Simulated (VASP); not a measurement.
# TmIn3 (Pm-3m) in VASP: single point with PBEsol

Aim: the single point of TmIn3 with PBEsol.

Everything below comes from runs of VASP 6.6.1. Logs are shortened: lines on timing, memory, paths and dates and some standing lists are left out, and cuts for length are marked.

### Step 1. The cell of the first run

It takes space group Pm-3m (No. 221, cubic). Conventional cell: a = 4.456 Å, b = 4.456 Å, c = 4.456 Å, α = 90.00°, β = 90.00°, γ = 90.00°. Tm (site symmetry m-3m) has 12 In at 3.15 Å within 4.1 Å. In (site symmetry 4/mmm) has 4 Tm at 3.15 Å and 8 In at 3.15 Å within 4.1 Å.

### Step 2. Single point, PBEsol, collinear spin, ferromagnetic start

INCAR reads:

```
PREC = Accurate
ENCUT = 520
EDIFF = 1E-6
ISMEAR = -1
SIGMA = 0.05
LREAL = False
LASPH = True
NELM = 150
ALGO = Normal
ISIF = 2
LWAVE = False
LCHARG = False
ISPIN = 2
MAGMOM = 2 0 0 0
LORBIT = 11
LMAXMIX = 6
GGA = PS
NBANDS = 43
```

KPOINTS reads:

```
Automatic mesh
0
Gamma
  6 6 6
```

POSCAR reads:

```
TmIn3
1.0
    4.4561372085      0.0000000000      0.0000000000
    0.0000000000      4.4561372085      0.0000000000
    0.0000000000      0.0000000000      4.4561372085
Tm In
1 3
Direct
    0.0000000000      0.0000000000      0.0000000000
    0.5000000000      0.5000000000      0.0000000000
    0.5000000000      0.0000000000      0.5000000000
    0.0000000000      0.5000000000      0.5000000000
```

Potentials or basis: VASP PAW PBE potentials, release 64 (Tm, In_d).

Launch:

```bash
$ cat potpaw_PBE.64/Tm/POTCAR potpaw_PBE.64/In_d/POTCAR > POTCAR
$ mpirun -np 1 vasp_std > vasp.out
```

OUTCAR:

```text
PREC = Accurate
   ENCUT = 520
   EDIFF = 1E-6
   ISMEAR = -1
   LREAL = False
   LASPH = True
   NELM = 150
   ISIF = 2
   ISPIN = 2
   LORBIT = 11
   GGA = PS

 ion  position               nearest neighbor table
   1  0.000  0.000  0.000-   2 3.15   3 3.15   4 3.15   3 3.15   4 3.15   2 3.15   4 3.15   4 3.15
                             2 3.15   3 3.15   3 3.15   2 3.15
   2  0.500  0.500  0.000-   1 3.15   3 3.15   4 3.15   3 3.15   4 3.15   1 3.15   3 3.15   3 3.15
                             1 3.15   4 3.15   4 3.15   1 3.15
   3  0.500  0.000  0.500-   1 3.15   2 3.15   4 3.15   1 3.15   2 3.15   2 3.15   4 3.15   2 3.15
                             1 3.15   4 3.15   1 3.15   4 3.15
   4  0.000  0.500  0.500-   1 3.15   2 3.15   3 3.15   1 3.15   2 3.15   1 3.15   3 3.15   1 3.15
                             2 3.15   3 3.15   2 3.15   3 3.15

  LATTYP: Found a simple cubic cell.
 ALAT       =     4.4561372085

  Lattice vectors:

 A1 = (   4.4561372085,   0.0000000000,   0.0000000000)
 A2 = (   0.0000000000,   4.4561372085,   0.0000000000)
 A3 = (   0.0000000000,   0.0000000000,   4.4561372085)

Analysis of symmetry for initial positions (statically):
=====================================================================
 Subroutine PRICEL returns:
 Original cell was already a primitive cell.

 Routine SETGRP: Setting up the symmetry group for a
 simple cubic supercell.

 Subroutine GETGRP returns: Found 48 space group operations
 (whereof 48 operations were pure point group operations)
 out of a pool of 48 trial point group operations.

The static configuration has the point symmetry O_h .

Analysis of symmetry for dynamics (positions and initial velocities):
=====================================================================
 Subroutine PRICEL returns:
 Original cell was already a primitive cell.

 Routine SETGRP: Setting up the symmetry group for a
 simple cubic supercell.

 Subroutine GETGRP returns: Found 48 space group operations
 (whereof 48 operations were pure point group operations)
 out of a pool of 48 trial point group operations.

The dynamic configuration has the point symmetry O_h .

Analysis of structural, dynamic, and magnetic symmetry:
=====================================================================
 Subroutine PRICEL returns:
 Original cell was already a primitive cell.

 Routine SETGRP: Setting up the symmetry group for a
 simple cubic supercell.

 Subroutine GETGRP returns: Found 48 space group operations
 (whereof 48 operations were pure point group operations)
 out of a pool of 48 trial point group operations.

The overall configuration has the point symmetry O_h .

 Subroutine INISYM returns: Found 48 space group operations
 (whereof 48 operations are pure point group operations),
 and found     1 'primitive' translations

----------------------------------------------------------------------------------------

                                     Primitive cell

  volume of cell :      88.4862

  direct lattice vectors                    reciprocal lattice vectors
     4.456137209  0.000000000  0.000000000     0.224409607  0.000000000  0.000000000
     0.000000000  4.456137209  0.000000000     0.000000000  0.224409607  0.000000000
     0.000000000  0.000000000  4.456137209     0.000000000  0.000000000  0.224409607

  length of vectors
     4.456137209  4.456137209  4.456137209     0.224409607  0.224409607  0.224409607

  position of ions in fractional coordinates (direct lattice)
     0.000000000  0.000000000  0.000000000
     0.500000000  0.500000000  0.000000000
     0.500000000  0.000000000  0.500000000
     0.000000000  0.500000000  0.500000000

  ion indices of the primitive-cell ions
   primitive index   ion index
                 1           1
                 2           2
                 3           3
                 4           4

----------------------------------------------------------------------------------------

 KPOINTS: Automatic mesh

Automatic generation of k-mesh.
 Grid dimensions read from file:
 generate k-points for:    6    6    6

 Generating k-lattice:

  Cartesian coordinates                     Fractional coordinates (reciprocal lattice)
     0.037401601  0.000000000  0.000000000     0.166666667  0.000000000  0.000000000
     0.000000000  0.037401601  0.000000000     0.000000000  0.166666667  0.000000000
     0.000000000  0.000000000  0.037401601     0.000000000  0.000000000  0.166666667

  Length of vectors
     0.037401601  0.037401601  0.037401601

  Shift w.r.t. Gamma in fractional coordinates (k-lattice)
     0.000000000  0.000000000  0.000000000

 Subroutine IBZKPT returns following result:
 ===========================================

 Found     20 irreducible k-points:

 Following reciprocal coordinates:
            Coordinates               Weight
  0.000000  0.000000  0.000000      1.000000
  0.166667  0.000000  0.000000      6.000000
  0.333333  0.000000  0.000000      6.000000
  0.500000  0.000000  0.000000      3.000000
  0.166667  0.166667  0.000000     12.000000
  0.333333  0.166667  0.000000     24.000000
[... 12 lines left out ...]
  0.500000  0.500000  0.333333      6.000000
  0.500000  0.500000  0.500000      1.000000
   k-points           NKPTS =     20   k-points in BZ     NKDIM =     20   number of bands    NBANDS=     43
   number of dos      NEDOS =    301   number of ions     NIONS =      4
   total plane-waves  NPLWV =  46656
   dimension x,y,z NGX =    36 NGY =   36 NGZ =   36
   dimension x,y,z NGXF=    72 NGYF=   72 NGZF=   72
   ions per type =               1   3
   NGX,Y,Z   is equivalent  to a cutoff of  13.43, 13.43, 13.43 a.u.
   NGXF,Y,Z  is equivalent  to a cutoff of  26.86, 26.86, 26.86 a.u.
 SYSTEM =  unknown system
   PREC   = accura    normal or accurate (medium, high low for compatibility)
   ISTART =      0    job   : 0-new  1-cont  2-samecut
   ICHARG =      2    charge: 1-file 2-atom 10-const
   ISPIN  =      2    spin polarized calculation?
   LNONCOLLINEAR =      F non collinear calculations
   LSORBIT =      F    spin-orbit coupling
   LASPH  =      T    aspherical Exc in radial PAW
   ENCUT  =  520.0 eV  38.22 Ry    6.18 a.u.   8.29  8.29  8.29*2*pi/ulx,y,z
   NELM   =    150;   NELMIN=  2; NELMDL= -5     # of ELM steps
   EDIFF  = 0.1E-05   stopping-criterion for ELM
   LREAL  =      F    real-space projection
   EDIFFG = 0.1E-04   stopping-criterion for IOM
   NSW    =      0    number of steps for IOM
   IBRION =     -1    ionic relax: 0-MD 1-quasi-New 2-CG
   NFREE  =      0    steps in history (QN), initial steepest desc. (CG)
   ISIF   =      2    stress and relaxation
   ISYM   =      2    0-nonsym 1-usesym 2-fastsym
   POTIM  = 0.5000    time-step for ionic-motion
   TEBEG  =    0.0;   TEEND  =   0.0 temperature during run
   PSTRESS=    0.0 pullay stress
   NELECT =      62.0000    total number of electrons
   NUPDOWN=      -1.0000    fix difference up-down
   EMIN   =  10.00;   EMAX   =-10.00  energy-range for DOS
   EFERMI =   0.00;   METHOD = LEGACY
   ISMEAR =    -1;   SIGMA  =   0.05  broadening in eV -4-tet -1-fermi 0-gaus
   EFERMI_NEDOS =   21; number of points for ismear=-14 and -15
   IALGO  =     38    algorithm
   IMIX   =      4    mixing-type and parameters
     AMIX     =   0.40;   BMIX     =  1.00
     AMIX_MAG =   1.60;   BMIX_MAG =  1.00
  volume/ion in A,a.u.               =      22.12       149.28
  Fermi-wavevector in a.u.,A,eV,Ry     =   1.454053  2.747761 28.766383  2.114270
  Thomas-Fermi vector in A             =   2.571248
   LORBIT       =     11    0 simple, 1 ext, 2 COOP (PROOUT), +10 PAW based schemes
   GGA     = PS    functional components
   LHFCALC =     F    Hartree Fock is set to
   AEXX    =    0.0000 exact exchange contribution
   IVDW    =     0    specifies the selected vdW correction
   LEPSILON=     F    determine dielectric tensor
   LRPA    =     F    only Hartree local field effects (RPA)
 spin polarized calculation
  energy-cutoff  :      520.00
  volume of cell :       88.49
 maximum number of plane-waves:      2408
 NGX is ok and might be reduce to    36
   NGX = 17   NGY = 17   NGZ = 17

 number of electron      62.0000014 magnetization       1.1750158

 Free energy of the ion-electron system (eV)
  ---------------------------------------------------
  ext. energy  EPLUGINS =         0.00000000
  ---------------------------------------------------
  free energy    TOTEN  =       -15.02692326 eV

  energy without entropy =      -14.92266762  energy(sigma->0) =      -14.97479544

 E-fermi :   7.7539     XC(G=0): -11.4350

 val. band max:        7.7525465137   @ k =   0.1667   0.1667   0.0000
 cond. band min:       7.7538812494   @ k =   0.5000   0.3333   0.0000
 fundamental gap:      0.0013347356
 Fermi energy:         7.7538748401

 spin component 1

 k-point     1 :       0.0000    0.0000    0.0000
  band No.  band energies     occupation
      1     -42.3847      1.00000
      2     -15.6509      1.00000
      3     -15.6509      1.00000
      4     -15.6509      1.00000
      5      -7.0736      1.00000
      6      -7.0579      1.00000
[... 909 lines left out ...]
     42      17.5856      0.00000
     43      17.5856      0.00000
 Fermi energy:         7.7538748401

 spin component 2

 k-point     1 :       0.0000    0.0000    0.0000
  band No.  band energies     occupation
      1     -41.8528      1.00000
      2     -15.2881      1.00000
      3     -15.2881      1.00000
      4     -15.2881      1.00000
      5      -7.0764      1.00000
      6      -7.0618      1.00000
[... 909 lines left out ...]
     42      17.5758      0.00000
     43      17.5758      0.00000

------------------------ aborting loop because EDIFF is reached ----------------------------------------

  FORCE on cell =-STRESS in cart. coord.  units (eV):
  Direction    XX          YY          ZZ          XY          YZ          ZX
  --------------------------------------------------------------------------------------
  -------------------------------------------------------------------------------------
  Total        2.3486720      2.3486720      2.3486720      0.0000000     -0.0000000      0.0000000
  in kB       42.5262693     42.5262693     42.5262693      0.0000000     -0.0000000      0.0000000
  external PRESSURE =      42.5262693 kB  Pullay stress =       0.0000000 kB

 VOLUME and BASIS-vectors are now :
 -----------------------------------------------------------------------------
  energy-cutoff  :      520.00
  volume of cell :       88.49
      direct lattice vectors                 reciprocal lattice vectors
     4.456137209  0.000000000  0.000000000     0.224409607  0.000000000  0.000000000
     0.000000000  4.456137209  0.000000000     0.000000000  0.224409607  0.000000000
     0.000000000  0.000000000  4.456137209     0.000000000  0.000000000  0.224409607

 POSITION                                       TOTAL-FORCE (eV/Angst)
 -----------------------------------------------------------------------------------
      0.00000      0.00000      0.00000         0.000000      0.000000      0.000000
      2.22807      2.22807      0.00000         0.000000      0.000000      0.000000
      2.22807      0.00000      2.22807         0.000000      0.000000      0.000000
      0.00000      2.22807      2.22807         0.000000      0.000000      0.000000
 -----------------------------------------------------------------------------------
    total drift:                                0.000000      0.000000      0.000000

  FREE ENERGIE OF THE ION-ELECTRON SYSTEM (eV)
  ---------------------------------------------------
  free  energy   TOTEN  =       -15.0269232578 eV

  energy  without entropy=      -14.9226676246  energy(sigma->0) =      -14.97479544

 total charge

# of ion       s       p       d       f       tot
--------------------------------------------------
    1        2.117   5.979   0.563  12.476  21.136
    2        0.920   0.736   9.854   0.000  11.510
    3        0.920   0.736   9.854   0.000  11.510
    4        0.920   0.736   9.854   0.000  11.510
--------------------------------------------------
tot          4.876   8.187  30.125  12.476  55.664

 magnetization (x)

# of ion       s       p       d       f       tot
--------------------------------------------------
    1        0.001  -0.015   0.004   1.245   1.235
    2       -0.004  -0.006  -0.001   0.000  -0.012
    3       -0.004  -0.006  -0.001   0.000  -0.012
    4       -0.004  -0.006  -0.001   0.000  -0.012
--------------------------------------------------
tot         -0.012  -0.034  -0.000   1.245   1.198
```

Wall time 4.1 min (1 thread of Intel Xeon Platinum 8488C (Sapphire Rapids), shared host); peak memory 0.32 GiB.

Results:

```
Free energy                                           : -15.0269 eV
Pressure                                              : 4.3 GPa
Net moment                                            : 1.18 μB per cell
Site moments                                          : Tm +1.24; In -0.01 μB
Valence electrons inside the program's atomic spheres : Tm 21.14; In 11.51
```

Caveat: the magnetic or orbital state may not be the lowest; the cell stands under pressure; the PAW data sets were made with another functional, which shifts forces and pressure a little; spin-orbit coupling is left out, which moves the levels of the heavy elements; semilocal functionals describe open f shells poorly, which spoils levels, moments and volumes. The state reached can hang on the start; a lower one may exist.
